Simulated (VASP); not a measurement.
# GdGa2 (P6/mmm) in VASP: further runs, part 2 of 2

VASP 6.6.1.

## 3. Single point, PBEsol, collinear spin, ferromagnetic start

INCAR

```
  PREC = Accurate
  ENCUT = 520
  EDIFF = 1E-7
  ISMEAR = -1
  SIGMA = 0.03
  LREAL = F
  LASPH = T
  NELM = 150
  ALGO = Normal
  ISIF = 2
  LWAVE = F
  LCHARG = T
  ISPIN = 2
  MAGMOM = 7.1 0 0
  LORBIT = 11
  LMAXMIX = 6
  GGA = PS
  LELF = T
  LVHAR = T
  NBANDS = 33
```

KPOINTS

```
regular mesh
0
Gamma
  6 6 5
```

POSCAR

```
GdGa2
1.0
    4.2230000000      0.0000000000      0.0000000000
   -2.1115000000      3.6572252802      0.0000000000
    0.0000000000      0.0000000000      4.1370000000
Gd Ga
1 2
Direct
    0.0000000000      0.0000000000      0.0000000000
    0.3333333333      0.6666666667      0.5000000000
    0.6666666667      0.3333333333      0.5000000000
```

Potentials or basis: VASP PAW PBE potentials, release 64 (Gd, Ga_d).

Started as:

```bash
> cat potpaw_PBE.64/Gd/POTCAR potpaw_PBE.64/Ga_d/POTCAR > POTCAR
> mpirun -np 1 vasp_std > vasp.out
```

OUTCAR:

```text
PREC = Accurate
   ENCUT = 520
   EDIFF = 1E-7
   ISMEAR = -1
   LREAL = F
   LASPH = T
   NELM = 150
   ISIF = 2
   ISPIN = 2
   LORBIT = 11
   GGA = PS

 ion  position               nearest neighbor table
   1  0.000  0.000  0.000-   2 3.20   3 3.20   2 3.20   3 3.20   3 3.20   3 3.20   2 3.20   2 3.20
                             3 3.20   3 3.20   2 3.20   2 3.20
   2  0.333  0.667  0.500-   3 2.44   3 2.44   3 2.44   1 3.20   1 3.20   1 3.20   1 3.20   1 3.20
                             1 3.20
   3  0.667  0.333  0.500-   2 2.44   2 2.44   2 2.44   1 3.20   1 3.20   1 3.20   1 3.20   1 3.20
                             1 3.20

  LATTYP: Found a hexagonal cell.
 ALAT       =     4.2230000000
 C/A-ratio  =     0.9796353303

  Lattice vectors:

 A1 = (   4.2230000000,   0.0000000000,   0.0000000000)
 A2 = (  -2.1115000000,   3.6572252802,   0.0000000000)
 A3 = (   0.0000000000,   0.0000000000,   4.1370000000)

Analysis of symmetry for initial positions (statically):
=====================================================================
 Subroutine PRICEL returns:
 Original cell was already a primitive cell.

 Routine SETGRP: Setting up the symmetry group for a
 hexagonal supercell.

 Subroutine GETGRP returns: Found 24 space group operations
 (whereof 24 operations were pure point group operations)
 out of a pool of 24 trial point group operations.

The static configuration has the point symmetry D_6h.

Analysis of symmetry for dynamics (positions and initial velocities):
=====================================================================
 Subroutine PRICEL returns:
 Original cell was already a primitive cell.

 Routine SETGRP: Setting up the symmetry group for a
 hexagonal supercell.

 Subroutine GETGRP returns: Found 24 space group operations
 (whereof 24 operations were pure point group operations)
 out of a pool of 24 trial point group operations.

The dynamic configuration has the point symmetry D_6h.

Analysis of structural, dynamic, and magnetic symmetry:
=====================================================================
 Subroutine PRICEL returns:
 Original cell was already a primitive cell.

 Routine SETGRP: Setting up the symmetry group for a
 hexagonal supercell.

 Subroutine GETGRP returns: Found 24 space group operations
 (whereof 24 operations were pure point group operations)
 out of a pool of 24 trial point group operations.

The overall configuration has the point symmetry D_6h.

 Subroutine INISYM returns: Found 24 space group operations
 (whereof 24 operations are pure point group operations),
 and found     1 'primitive' translations

----------------------------------------------------------------------------------------

                                     Primitive cell

  volume of cell :      63.8937

  direct lattice vectors                    reciprocal lattice vectors
     4.223000000  0.000000000  0.000000000     0.236798484  0.136715669  0.000000000
    -2.111500000  3.657225280  0.000000000     0.000000000  0.273431338  0.000000000
     0.000000000  0.000000000  4.137000000     0.000000000  0.000000000  0.241721054

  length of vectors
     4.223000000  4.223000000  4.137000000     0.273431338  0.273431338  0.241721054

[... 74 lines left out ...]
   LSORBIT =      F    spin-orbit coupling
   LASPH  =      T    aspherical Exc in radial PAW
   ENCUT  =  520.0 eV  38.22 Ry    6.18 a.u.   7.85  7.85  7.69*2*pi/ulx,y,z
   NELM   =    150;   NELMIN=  2; NELMDL= -5     # of ELM steps
   EDIFF  = 0.1E-06   stopping-criterion for ELM
   LREAL  =      F    real-space projection
   EDIFFG = 0.1E-05   stopping-criterion for IOM
   NSW    =      0    number of steps for IOM
   IBRION =     -1    ionic relax: 0-MD 1-quasi-New 2-CG
   NFREE  =      0    steps in history (QN), initial steepest desc. (CG)
   ISIF   =      2    stress and relaxation
   ISYM   =      2    0-nonsym 1-usesym 2-fastsym
   POTIM  = 0.5000    time-step for ionic-motion
   TEBEG  =    0.0;   TEEND  =   0.0 temperature during run
   PSTRESS=    0.0 pullay stress
   NELECT =      44.0000    total number of electrons
   NUPDOWN=      -1.0000    fix difference up-down
   EMIN   =  10.00;   EMAX   =-10.00  energy-range for DOS
   EFERMI =   0.00;   METHOD = LEGACY
   ISMEAR =    -1;   SIGMA  =   0.03  broadening in eV -4-tet -1-fermi 0-gaus
   EFERMI_NEDOS =   21; number of points for ismear=-14 and -15
   IALGO  =     38    algorithm
   IMIX   =      4    mixing-type and parameters
     AMIX     =   0.40;   BMIX     =  1.00
     AMIX_MAG =   1.60;   BMIX_MAG =  1.00
  volume/ion in A,a.u.               =      21.30       143.73
  Fermi-wavevector in a.u.,A,eV,Ry     =   1.445683  2.731944 28.436151  2.089998
  Thomas-Fermi vector in A             =   2.563837
   LORBIT       =     11    0 simple, 1 ext, 2 COOP (PROOUT), +10 PAW based schemes
   GGA     = PS    functional components
   LHFCALC =     F    Hartree Fock is set to
   AEXX    =    0.0000 exact exchange contribution
   IVDW    =     0    specifies the selected vdW correction
   LEPSILON=     F    determine dielectric tensor
   LRPA    =     F    only Hartree local field effects (RPA)
 spin polarized calculation
  energy-cutoff  :      520.00
  volume of cell :       63.89
 maximum number of plane-waves:      1740
 NGX is ok and might be reduce to    32
   NGX = 15   NGY = 15   NGZ = 15

 number of electron      44.0000005 magnetization       7.2517335

 Free energy of the ion-electron system (eV)
  ---------------------------------------------------
  ext. energy  EPLUGINS =         0.00000000
  ---------------------------------------------------
  free energy    TOTEN  =       -20.82404447 eV

  energy without entropy =      -20.82092022  energy(sigma->0) =      -20.82248234

 E-fermi :   4.4782     XC(G=0): -11.1117

 val. band max:        4.4611903346   @ k =   0.0000   0.0000   0.4000
 cond. band min:       4.4858643804   @ k =   0.3333  -0.0000   0.2000
 fundamental gap:      0.0246740457
 Fermi energy:         4.4781656431

 spin component 1

 k-point     1 :       0.0000    0.0000    0.0000
  band No.  band energies     occupation
      1     -40.5077      1.00000
      2     -17.8822      1.00000
      3     -17.8163      1.00000
      4     -17.8162      1.00000
      5     -10.1797      1.00000
      6     -10.0998      1.00000
[... 745 lines left out ...]
     32       9.3189      0.00000
     33      12.5919      0.00000
 Fermi energy:         4.4781656431

 spin component 2

 k-point     1 :       0.0000    0.0000    0.0000
  band No.  band energies     occupation
      1     -37.3557      1.00000
      2     -15.6341      1.00000
      3     -15.5400      1.00000
      4     -15.5400      1.00000
      5     -10.1795      1.00000
      6     -10.1047      1.00000
[... 745 lines left out ...]
     32      10.2323      0.00000
     33      13.0147      0.00000

------------------------ aborting loop because EDIFF is reached ----------------------------------------

  FORCE on cell =-STRESS in cart. coord.  units (eV):
  Direction    XX          YY          ZZ          XY          YZ          ZX
  --------------------------------------------------------------------------------------
  -------------------------------------------------------------------------------------
  Total       -1.0122972     -1.0122972     -0.8312933      0.0000000      0.0000000      0.0000000
  in kB      -25.3840148    -25.3840148    -20.8452239      0.0000000      0.0000000      0.0000000
  external PRESSURE =     -23.8710845 kB  Pullay stress =       0.0000000 kB

 VOLUME and BASIS-vectors are now :
 -----------------------------------------------------------------------------
  energy-cutoff  :      520.00
  volume of cell :       63.89
      direct lattice vectors                 reciprocal lattice vectors
     4.223000000  0.000000000  0.000000000     0.236798484  0.136715669  0.000000000
    -2.111500000  3.657225280  0.000000000     0.000000000  0.273431338  0.000000000
     0.000000000  0.000000000  4.137000000     0.000000000  0.000000000  0.241721054

 POSITION                                       TOTAL-FORCE (eV/Angst)
 -----------------------------------------------------------------------------------
      0.00000      0.00000      0.00000        -0.000000      0.000000      0.000000
     -0.00000      2.43815      2.06850         0.000000     -0.000000     -0.000000
      2.11150      1.21908      2.06850        -0.000000      0.000000      0.000000
 -----------------------------------------------------------------------------------
    total drift:                                0.000000      0.000000     -0.000000

  FREE ENERGIE OF THE ION-ELECTRON SYSTEM (eV)
  ---------------------------------------------------
  free  energy   TOTEN  =       -20.8240444673 eV

  energy  without entropy=      -20.8209202204  energy(sigma->0) =      -20.82248234

 total charge

# of ion       s       p       d       f       tot
--------------------------------------------------
    1        2.020   5.586   0.542   6.992  15.140
    2        0.901   0.914   9.949   0.000  11.764
    3        0.901   0.914   9.949   0.000  11.764
--------------------------------------------------
tot          3.821   7.414  20.441   6.992  38.667

 magnetization (x)

# of ion       s       p       d       f       tot
--------------------------------------------------
    1       -0.005  -0.073   0.132   6.813   6.867
    2       -0.011  -0.004   0.005   0.000  -0.010
    3       -0.011  -0.004   0.005   0.000  -0.010
--------------------------------------------------
tot         -0.026  -0.082   0.141   6.813   6.847
```

OSZICAR:

```text
N       E                     dE             d eps       ncg     rms          rms(c)
DAV:   1     0.290695746579E+03    0.29070E+03   -0.17909E+04  3772   0.603E+03
DAV:   2     0.404128029645E+02   -0.25028E+03   -0.22011E+03  3588   0.589E+02
[... 13 lines left out ...]
DAV:  68    -0.208240436824E+02    0.11445E-06   -0.33355E-06  4864   0.400E-02    0.114E-01
DAV:  69    -0.208240438501E+02   -0.16773E-06   -0.88331E-07  4153   0.106E-02    0.101E-01
DAV:  70    -0.208240440243E+02   -0.17420E-06   -0.60882E-08  1910   0.587E-03    0.803E-02
DAV:  71    -0.208240442798E+02   -0.25549E-06   -0.13533E-07  2396   0.852E-03    0.567E-02
DAV:  72    -0.208240444023E+02   -0.12258E-06   -0.59728E-08  1648   0.599E-03    0.231E-02
DAV:  73    -0.208240444673E+02   -0.64970E-07   -0.44147E-08  1524   0.276E-03
   1 F= -.20824044E+02 E0= -.20822482E+02  d E =-.312425E-02  mag=     7.2517
```

It took 8.5 min on 1 thread of Intel Xeon Platinum 8259CL at 2.50GHz (Skylake/Cascade Lake), shared host; peak memory 0.25 GiB.

Results:

```
Free energy                                           : -20.8240 eV
Pressure                                              : -2.4 GPa
Net moment                                            : 7.25 μB per cell
Site moments                                          : Gd +6.87; Ga -0.01 μB
Valence electrons inside the program's atomic spheres : Gd 15.14; Ga 11.76
```

Caveat: the PAW data sets were made with another functional, which shifts forces and pressure a little; spin-orbit coupling is left out, which moves the levels of the heavy elements; semilocal functionals describe open f shells poorly, which spoils levels, moments and volumes. The state reached can hang on the start; a lower one may exist.
